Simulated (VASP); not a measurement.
# Gap, carriers and strain in CSO, part 7 of 11

Wanted: where the band edges of CSO lie, how heavy the carriers are and how strain moves the gap. The start is a computed cell from the Materials Project.

VASP 6.6.1, plane waves and PAW; the level of theory is named at each step.

So far, least gap on mesh and path (eV): step 3 (bands on a dense mesh, PBEsol) 4.90; step 5 (bands with spin-orbit coupling, PBEsol, spin-orbit coupling) 4.91; step 8 (bands on the mesh of the strain series, PBEsol) 4.90; step 10 (bands of the strained cell, strain hydrostatic -0.5 %, PBEsol) 4.88.

## 12. Bands of the strained cell, strain hydrostatic 0.5 %

Level of this step: PBEsol; plane waves and PAW (C, S, O) (VASP).

INCAR reads:

```
SYSTEM = CSO
PREC = Accurate
ENCUT = 520
EDIFF = 1E-06
NELM = 100
ISMEAR = 0
SIGMA = 0.02
LREAL = .FALSE.
ALGO = Normal
GGA = PS
NBANDS = 21
LORBIT = 11
LWAVE = .FALSE.
LCHARG = .FALSE.
KPAR = 4
ISIF = 2
```

POSCAR reads:

```
CSO
1.0
    2.6137195800     -3.6460003050      0.0000000000
    2.6137195800      3.6460003050      0.0000000000
   -0.9356449500      0.0000000000      4.1623311150
C S O
1 1 1
Direct
    0.5802336460      0.5802336460      0.2483154188
    0.3147984527      0.3147984527      0.9973556436
    0.7807789014      0.7807789014      0.4376079375
```

KPOINTS reads:

```
Automatic mesh
0
Gamma
8 8 8
0 0 0
```

KPOINTS_OPT reads:

```
Line mode
16
Line-mode
Reciprocal
  0.00000000   0.00000000   0.00000000 GAMMA
  0.37847676   0.37847676  -0.54599140 Y

  0.37847676   0.37847676  -0.54599140 Y
  0.43642187   0.43642187  -0.47724065 F

  0.43642187   0.43642187  -0.47724065 F
  0.32053166   0.32053166   0.38525784 H

  0.32053166   0.32053166   0.38525784 H
  0.00000000   0.00000000   0.50000000 Z

  0.00000000   0.00000000   0.50000000 Z
  0.50000000  -0.50000000   0.50000000 I

  0.50000000  -0.50000000   0.50000000 I
  0.56357813  -0.43642187   0.47724065 F1

  0.67946834  -0.32053166  -0.38525784 H1
  0.62152324  -0.37847676  -0.45400860 Y1

  0.62152324  -0.37847676  -0.45400860 Y1
  0.50000000  -0.50000000   0.00000000 X

  0.50000000  -0.50000000   0.00000000 X
  0.00000000   0.00000000   0.00000000 GAMMA

  0.00000000   0.00000000   0.00000000 GAMMA
  0.50000000   0.00000000  -0.50000000 N

  0.50000000   0.00000000   0.00000000 M
  0.00000000   0.00000000   0.00000000 GAMMA
```

Potentials, in the order of the species: C, S and O (PBE family, release 64).

Started as:

```console
$ mpirun -np 4 vasp_std
```

The log of the run:

```text
[... set-up lines as in an earlier step ...]
 entering main loop
       N       E                     dE             d eps       ncg     rms          rms(c)
DAV:   1     0.728391800631E+02    0.72839E+02   -0.65710E+03  6300   0.630E+02
DAV:   2    -0.160644967558E+02   -0.88904E+02   -0.83631E+02  8314   0.153E+02
DAV:   3    -0.217333516606E+02   -0.56689E+01   -0.56123E+01  7828   0.388E+01
DAV:   4    -0.217852620535E+02   -0.51910E-01   -0.51891E-01  7924   0.441E+00
[...]
DAV:  12    -0.205711107980E+02   -0.63132E-04   -0.35516E-05  7283   0.344E-02    0.119E-02
DAV:  13    -0.205711197307E+02   -0.89327E-05   -0.74826E-06  8052   0.143E-02    0.706E-03
DAV:  14    -0.205711202800E+02   -0.54933E-06   -0.33338E-07  6315   0.397E-03
   1 F= -.20571120E+02 E0= -.20571120E+02  d E =-.369169E-49
 Start KPOINTS_OPT (optional k-point list driver)
k-point batch [1-150\176]
       N       E                     dE             ncg
DAV:   1    -0.996627522410E+04   -0.76365E+05     6300
DAV:   2    -0.223019570849E+05   -0.12336E+05     8326
DAV:   3    -0.230940102145E+05   -0.79205E+03     7802
DAV:   4    -0.231011775294E+05   -0.71673E+01     7781
DAV:   5    -0.231012734203E+05   -0.95891E-01     7919
DAV:   6    -0.231012753155E+05   -0.18952E-02     8098
DAV:   7    -0.231012753607E+05   -0.45162E-04     7865
DAV:   8    -0.231012753617E+05   -0.99171E-06     5053
k-point batch [151-176\176]
       N       E                     dE             ncg
DAV:   1     0.537955034015E+05   -0.82052E+04     1092
DAV:   2     0.515587224576E+05   -0.22368E+04     1414
DAV:   3     0.514072692400E+05   -0.15145E+03     1345
DAV:   4     0.514058359616E+05   -0.14333E+01     1312
DAV:   5     0.514058170635E+05   -0.18898E-01     1398
DAV:   6     0.514058166958E+05   -0.36768E-03     1410
DAV:   7     0.514058166872E+05   -0.86030E-05     1406
DAV:   8     0.514058166870E+05   -0.18546E-06      888
```

Run time: 39 s. Hardware: 4 MPI ranks of Intel Xeon 6975P-C (Granite Rapids), shared host; peak memory 1.8 GiB; 2.1 min of CPU time.

OUTCAR, selected parts (step 12):

```text
  Total        0.0092256     -0.1112473     -0.0716178      0.0000000      0.0000000     -0.0263918
  in kB        0.1863222     -2.2467660     -1.4464026      0.0000000      0.0000000     -0.5330117
  external PRESSURE =      -1.1689488 kB  Pullay stress =       0.0000000 kB

 POSITION                                       TOTAL-FORCE (eV/Angst)
 -----------------------------------------------------------------------------------
      2.80080      0.00000      1.03357        -0.000710      0.000000     -0.000505
      0.71242      0.00000      4.15132        -0.000034      0.000000     -0.001299
      3.67203      0.00000      1.82147         0.000744      0.000000      0.001803
 -----------------------------------------------------------------------------------
    total drift:                               -0.000659     -0.000000     -0.000418

  FREE ENERGIE OF THE ION-ELECTRON SYSTEM (eV)
  ---------------------------------------------------
  free  energy   TOTEN  =       -20.5711202800 eV

  energy  without entropy=      -20.5711202800  energy(sigma->0) =      -20.57112028

[... 2 parts as in an earlier step ...]

[... 1 further part left out ...]
[key lines of the parts left out:]
E-fermi :  -2.6791
```

Electronic bands along the path, in eV, zero at the valence-band top; v1 is the highest filled band, c1 the lowest empty one:

```
          point     v4     v3     v2     v1    c1    c2    c3    c4
              Γ  -4.12  -3.94  -0.16  -0.05  4.99  5.03  5.61  8.52
0.47 of the way  -4.23  -4.02  -0.16  -0.10  5.04  5.16  6.95  8.39
              Y  -4.39  -4.18  -0.31  -0.27  5.34  5.48  7.41  9.16
0.47 of the way  -4.40  -4.28  -0.36  -0.35  5.46  5.61  7.59  9.15
              F  -4.40  -4.35  -0.42  -0.41  5.57  5.72  7.77  9.15
0.47 of the way  -4.39  -4.15  -0.30  -0.15  5.17  5.49  7.71  9.09
              H  -4.37  -4.04  -0.19  -0.11  5.15  5.26  7.21  9.20
0.47 of the way  -4.24  -4.23  -0.15  -0.06  5.14  5.38  7.58  8.67
              Z  -4.23  -4.16  -0.46   0.00  5.24  5.66  7.92  8.51
0.53 of the way  -4.31  -4.29  -0.46  -0.24  5.45  5.75  8.06  8.69
              I  -4.41  -4.34  -0.48  -0.43  5.62  5.78  7.83  9.11
0.53 of the way  -4.41  -4.34  -0.46  -0.42  5.61  5.76  7.81  9.12
             F1  -4.40  -4.35  -0.42  -0.41  5.57  5.72  7.77  9.15
     jump to H1  -4.37  -4.04  -0.19  -0.11  5.15  5.26  7.21  9.20
0.47 of the way  -4.38  -4.08  -0.24  -0.18  5.22  5.35  7.26  9.18
             Y1  -4.39  -4.18  -0.31  -0.27  5.34  5.48  7.41  9.16
0.47 of the way  -4.31  -4.03  -0.25  -0.24  5.20  5.26  7.30  9.44
              X  -4.16  -3.98  -0.20  -0.17  4.96  5.24  7.10  9.14
0.47 of the way  -4.14  -3.96  -0.18  -0.15  4.99  5.07  6.73  8.47
              Γ  -4.12  -3.94  -0.16  -0.05  4.99  5.03  5.61  8.52
0.53 of the way  -4.22  -3.98  -0.17  -0.09  5.03  5.10  6.91  8.38
              N  -4.26  -4.05  -0.15  -0.05  5.04  5.30  7.18  8.63
      jump to M  -4.27  -4.15  -0.37   0.00  5.15  5.48  7.94  8.62
0.47 of the way  -4.20  -4.11  -0.25  -0.06  5.06  5.25  6.61  8.57
              Γ  -4.12  -3.94  -0.16  -0.05  4.99  5.03  5.61  8.52
```

Of the projections kept (C, S, O), the largest for each band there; the rest of the weight can lie on other orbitals:

```csv
point,v4,v3,v2,v1,c1,c2,c3,c4
Γ,O 0.64,S 0.47,S 0.72,S 0.70,C 0.42,C 0.46,S 0.66,C 0.47
Y,O 0.61,S 0.49,S 0.66,S 0.64,C 0.52,C 0.54,S 0.48,S 0.40
F,O 0.61,O 0.39,S 0.66,S 0.66,C 0.49,C 0.49,S 0.48,C 0.58
H,O 0.61,S 0.47,S 0.66,S 0.63,C 0.55,C 0.58,S 0.49,S 0.55
Z,O 0.45,O 0.63,S 0.67,S 0.70,C 0.47,C 0.47,S 0.61,C 0.46
I,O 0.61,O 0.45,S 0.66,S 0.66,C 0.48,C 0.47,S 0.48,C 0.65
```

On this path the gap is indirect, 4.92 eV, with the valence top at M and the conduction bottom between Γ and Y. The least direct gap is 5.00 eV.

## 13. Strained cell, atoms relaxed, strain along x -0.5 %

Edit INCAR of step 12 so:

```diff
@@ -10,3 +10,3 @@
 GGA = PS
-NBANDS = 21
+NBANDS = 14
 LORBIT = 11
@@ -15,2 +15,5 @@
 KPAR = 4
+IBRION = 2
+NSW = 30
 ISIF = 2
+EDIFFG = -0.003
```

POSCAR reads:

```
CSO
1.0
    2.5877124200     -3.6278610000      0.0000000000
    2.5877124200      3.6278610000      0.0000000000
   -0.9263350500      0.0000000000      4.1416230000
C S O
1 1 1
Direct
    0.5803402995      0.5803402995      0.2484106748
    0.3135718326      0.3135718326      0.9962053842
    0.7818988679      0.7818988679      0.4386629410
```

KPOINTS is that of step 12.

Started as:

```console
$ mpirun -np 4 vasp_std
```

The log of the run:

```text
[... set-up lines as in an earlier step ...]
 entering main loop
       N       E                     dE             d eps       ncg     rms          rms(c)
DAV:   1     0.863813556655E+02    0.86381E+02   -0.70233E+03  4200   0.947E+02
DAV:   2    -0.143637177937E+02   -0.10075E+03   -0.94487E+02  5968   0.205E+02
DAV:   3    -0.217181029692E+02   -0.73544E+01   -0.73051E+01  5070   0.610E+01
DAV:   4    -0.218026573384E+02   -0.84554E-01   -0.84520E-01  5058   0.781E+00
[...]
DAV:  12    -0.205697995523E+02   -0.61581E-04   -0.41033E-05  4776   0.526E-02    0.991E-03
DAV:  13    -0.205698099491E+02   -0.10397E-04   -0.91129E-06  5268   0.213E-02    0.399E-03
DAV:  14    -0.205698102855E+02   -0.33635E-06   -0.23607E-07  3900   0.504E-03
   1 F= -.20569810E+02 E0= -.20569810E+02  d E =-.205698E+02
[...]
2 F= -.20555524E+02 E0= -.20555524E+02  d E =0.142866E-01
[...]
3 F= -.20570532E+02 E0= -.20570532E+02  d E =-.722176E-03
[...]
4 F= -.20567496E+02 E0= -.20567496E+02  d E =0.303643E-02
[...]
5 F= -.20570788E+02 E0= -.20570788E+02  d E =-.255727E-03
[...]
reached required accuracy - stopping structural energy minimisation
```

Run time: 49 s. Hardware: 4 MPI ranks; peak memory 1.2 GiB.

Parts of OUTCAR (step 13):

```text
  Total        0.0428148     -0.1113302     -0.0473745      0.0000000      0.0000000     -0.0156880
  in kB        0.8821391     -2.2938044     -0.9760869      0.0000000      0.0000000     -0.3232293
  external PRESSURE =      -0.7959174 kB  Pullay stress =       0.0000000 kB

 POSITION                                       TOTAL-FORCE (eV/Angst)
 -----------------------------------------------------------------------------------
      2.77361      0.00000      1.02905        -0.000559      0.000000      0.001098
      0.69723      0.00000      4.12331         0.000245      0.000000     -0.001787
      3.64291      0.00000      1.81915         0.000314      0.000000      0.000689
 -----------------------------------------------------------------------------------
    total drift:                                0.000360     -0.000000      0.000158

  FREE ENERGIE OF THE ION-ELECTRON SYSTEM (eV)
  ---------------------------------------------------
  free  energy   TOTEN  =       -20.5707881884 eV

  energy  without entropy=      -20.5707881884  energy(sigma->0) =      -20.57078819

[... 2 parts as in an earlier step ...]

[... 2 further parts left out ...]
[key lines of the parts left out:]
E-fermi :  -2.6532
```

The steps of the relaxation:

```csv
step,energy less that of the first step (eV),largest force (eV/Å)
1,0.0000,0.3319
2,0.0143,1.6261
3,-0.0007,0.1858
4,0.0023,0.6613
5,-0.0010,0.0018
```

The relaxation ends 0.3 meV an atom lower, with a largest force of 0.0018 eV/Å.

## 14. Bands of the strained cell, strain along x -0.5 %

Edit INCAR of step 13 so:

```diff
@@ -10,3 +10,3 @@
 GGA = PS
-NBANDS = 14
+NBANDS = 21
 LORBIT = 11
@@ -15,5 +15,2 @@
 KPAR = 4
-IBRION = 2
-NSW = 30
 ISIF = 2
-EDIFFG = -0.003
```

POSCAR reads:

```
CSO
1.0
    2.5877124200     -3.6278610000      0.0000000000
    2.5877124200      3.6278610000      0.0000000000
   -0.9263350500      0.0000000000      4.1416230000
C S O
1 1 1
Direct
    0.5803920571      0.5803920571      0.2484648936
    0.3129161712      0.3129161712      0.9955790375
    0.7825027717      0.7825027717      0.4392350689
```

KPOINTS is that of step 13.

KPOINTS_OPT reads:

```
Line mode
16
Line-mode
Reciprocal
  0.00000000   0.00000000   0.00000000 GAMMA
  0.37719521   0.37719521  -0.54553264 Y

  0.37719521   0.37719521  -0.54553264 Y
  0.43456231   0.43456231  -0.47657497 F

  0.43456231   0.43456231  -0.47657497 F
  0.31982811   0.31982811   0.38550969 H

  0.31982811   0.31982811   0.38550969 H
  0.00000000   0.00000000   0.50000000 Z

  0.00000000   0.00000000   0.50000000 Z
  0.50000000  -0.50000000   0.50000000 I

  0.50000000  -0.50000000   0.50000000 I
  0.56543769  -0.43456231   0.47657497 F1

  0.68017189  -0.31982811  -0.38550969 H1
  0.62280479  -0.37719521  -0.45446736 Y1

  0.62280479  -0.37719521  -0.45446736 Y1
  0.50000000  -0.50000000   0.00000000 X

  0.50000000  -0.50000000   0.00000000 X
  0.00000000   0.00000000   0.00000000 GAMMA

  0.00000000   0.00000000   0.00000000 GAMMA
  0.50000000   0.00000000  -0.50000000 N

  0.50000000   0.00000000   0.00000000 M
  0.00000000   0.00000000   0.00000000 GAMMA
```

Started as:

```console
$ mpirun -np 4 vasp_std
```

The log of the run:

```text
[... set-up lines as in an earlier step ...]
 entering main loop
       N       E                     dE             d eps       ncg     rms          rms(c)
DAV:   1     0.725318421191E+02    0.72532E+02   -0.65891E+03  6300   0.630E+02
DAV:   2    -0.161698284327E+02   -0.88702E+02   -0.83524E+02  8330   0.155E+02
DAV:   3    -0.217310197047E+02   -0.55612E+01   -0.55042E+01  7775   0.386E+01
DAV:   4    -0.217817138488E+02   -0.50694E-01   -0.50676E-01  7948   0.436E+00
[...]
DAV:  12    -0.205707789580E+02   -0.61284E-04   -0.34850E-05  7258   0.339E-02    0.116E-02
DAV:  13    -0.205707875695E+02   -0.86114E-05   -0.71800E-06  8033   0.140E-02    0.726E-03
DAV:  14    -0.205707881140E+02   -0.54451E-06   -0.33549E-07  6289   0.396E-03
   1 F= -.20570788E+02 E0= -.20570788E+02  d E =-.931836E-23
 Start KPOINTS_OPT (optional k-point list driver)
k-point batch [1-150\176]
       N       E                     dE             ncg
DAV:   1    -0.976377873660E+04   -0.75283E+05     6300
DAV:   2    -0.221000389779E+05   -0.12336E+05     8355
DAV:   3    -0.228849776302E+05   -0.78494E+03     7764
DAV:   4    -0.228920282754E+05   -0.70506E+01     7971
DAV:   5    -0.228921204787E+05   -0.92203E-01     7861
DAV:   6    -0.228921222674E+05   -0.17887E-02     8231
DAV:   7    -0.228921223094E+05   -0.42020E-04     7713
DAV:   8    -0.228921223103E+05   -0.91358E-06     5166
k-point batch [151-176\176]
       N       E                     dE             ncg
DAV:   1     0.537437410709E+05   -0.77756E+04     1100
DAV:   2     0.515061644934E+05   -0.22376E+04     1415
DAV:   3     0.513605717282E+05   -0.14559E+03     1340
DAV:   4     0.513592068257E+05   -0.13649E+01     1301
DAV:   5     0.513591887393E+05   -0.18086E-01     1380
DAV:   6     0.513591883938E+05   -0.34557E-03     1377
DAV:   7     0.513591883858E+05   -0.79559E-05     1396
DAV:   8     0.513591883856E+05   -0.17035E-06      899
```

It took 39 s on 4 MPI ranks; peak memory 1.8 GiB; 2 min of CPU time.

From OUTCAR (step 14):

```text
  Total        0.0410687     -0.1110074     -0.0487474      0.0000000      0.0000000     -0.0176741
  in kB        0.8461627     -2.2871532     -1.0043717      0.0000000      0.0000000     -0.3641497
  external PRESSURE =      -0.8151207 kB  Pullay stress =       0.0000000 kB

 POSITION                                       TOTAL-FORCE (eV/Angst)
 -----------------------------------------------------------------------------------
      2.77361      0.00000      1.02905        -0.001172      0.000000      0.000526
      0.69723      0.00000      4.12331         0.001304      0.000000     -0.000791
      3.64291      0.00000      1.81915        -0.000132      0.000000      0.000265
 -----------------------------------------------------------------------------------
    total drift:                               -0.000373      0.000000     -0.000590

  FREE ENERGIE OF THE ION-ELECTRON SYSTEM (eV)
  ---------------------------------------------------
  free  energy   TOTEN  =       -20.5707881140 eV

  energy  without entropy=      -20.5707881140  energy(sigma->0) =      -20.57078811

[... 2 parts as in an earlier step ...]

[... 1 further part left out ...]
[key lines of the parts left out:]
E-fermi :  -2.6554
```

The run ends at a pressure of -0.08 GPa, with forces up to 0.0015 eV/Å.

## 15. Strained cell, atoms relaxed, strain along x 0.5 %

Edit INCAR of step 14 so:

```diff
@@ -10,3 +10,3 @@
 GGA = PS
-NBANDS = 21
+NBANDS = 14
 LORBIT = 11
@@ -15,2 +15,5 @@
 KPAR = 4
+IBRION = 2
+NSW = 30
 ISIF = 2
+EDIFFG = -0.003
```

POSCAR reads:

```
CSO
1.0
    2.6137195800     -3.6278610000      0.0000000000
    2.6137195800      3.6278610000      0.0000000000
   -0.9356449500      0.0000000000      4.1416230000
C S O
1 1 1
Direct
    0.5803402995      0.5803402995      0.2484106748
    0.3135718326      0.3135718326      0.9962053842
    0.7818988679      0.7818988679      0.4386629410
```

KPOINTS is that of step 14.

Started as:

```console
$ mpirun -np 4 vasp_std
```

The log of the run:

```text
[... set-up lines as in an earlier step ...]
 entering main loop
       N       E                     dE             d eps       ncg     rms          rms(c)
DAV:   1     0.860526155014E+02    0.86053E+02   -0.70405E+03  4200   0.948E+02
DAV:   2    -0.141956074843E+02   -0.10025E+03   -0.94314E+02  6022   0.203E+02
DAV:   3    -0.216737786117E+02   -0.74782E+01   -0.74322E+01  4962   0.614E+01
DAV:   4    -0.217591001275E+02   -0.85322E-01   -0.85286E-01  5202   0.785E+00
[...]
DAV:  12    -0.205705277165E+02   -0.59573E-04   -0.39727E-05  4842   0.520E-02    0.106E-02
DAV:  13    -0.205705392363E+02   -0.11520E-04   -0.10234E-05  5106   0.225E-02    0.415E-03
DAV:  14    -0.205705395412E+02   -0.30491E-06   -0.22904E-07  4062   0.490E-03
   1 F= -.20570540E+02 E0= -.20570540E+02  d E =-.205705E+02
[...]
2 F= -.20555188E+02 E0= -.20555188E+02  d E =0.153518E-01
[...]
3 F= -.20571292E+02 E0= -.20571292E+02  d E =-.752563E-03
[...]
4 F= -.20567999E+02 E0= -.20567999E+02  d E =0.329293E-02
[...]
5 F= -.20571562E+02 E0= -.20571562E+02  d E =-.269581E-03
[...]
reached required accuracy - stopping structural energy minimisation
```

Run time: 48 s. Hardware: 4 MPI ranks; peak memory 1.2 GiB.

From OUTCAR (step 15):

```text
  Total        0.0113657     -0.1142271     -0.0683123      0.0000000      0.0000000     -0.0229890
  in kB        0.2318435     -2.3300727     -1.3934753      0.0000000      0.0000000     -0.4689429
  external PRESSURE =      -1.1639015 kB  Pullay stress =       0.0000000 kB

 POSITION                                       TOTAL-FORCE (eV/Angst)
 -----------------------------------------------------------------------------------
      2.80100      0.00000      1.02861        -0.000421      0.000000      0.000069
      0.71005      0.00000      4.12853         0.000708      0.000000     -0.001091
      3.67420      0.00000      1.81436        -0.000287      0.000000      0.001022
 -----------------------------------------------------------------------------------
    total drift:                               -0.000943      0.000000     -0.000769

  FREE ENERGIE OF THE ION-ELECTRON SYSTEM (eV)
  ---------------------------------------------------
  free  energy   TOTEN  =       -20.5715616853 eV

  energy  without entropy=      -20.5715616853  energy(sigma->0) =      -20.57156169

[... 2 parts as in an earlier step ...]

[... 2 further parts left out ...]
[key lines of the parts left out:]
E-fermi :  -2.7162
```

The steps of the relaxation:

| step | energy less that of the first step (eV) | largest force (eV/Å) |
| --- | --- | --- |
| 1 | 0.0000 | 0.3322 |
| 2 | 0.0154 | 1.8358 |
| 3 | -0.0008 | 0.1896 |
| 4 | 0.0025 | 0.7089 |
| 5 | -0.0010 | 0.0013 |

The relaxation ends 0.3 meV an atom lower, with a largest force of 0.0013 eV/Å.

(Continued in part 8 of 11.)

[Lines on the potential files, build, host, timing and source positions are cut from VASP's logs without a mark.]

[Logs are printed without paths, hosts, clocks, repeated set-up lines and the standing remarks that a program may print on its own settings, such as how far it seeks lower states.]

[Hosts, paths, dates, database ids (printed as entryN), source tags and the programs' standing remarks are cut or masked in the printed files.]

[In band tables of VASP the shares of atoms and orbitals are scaled to a sum of 1 inside the atoms' spheres.]
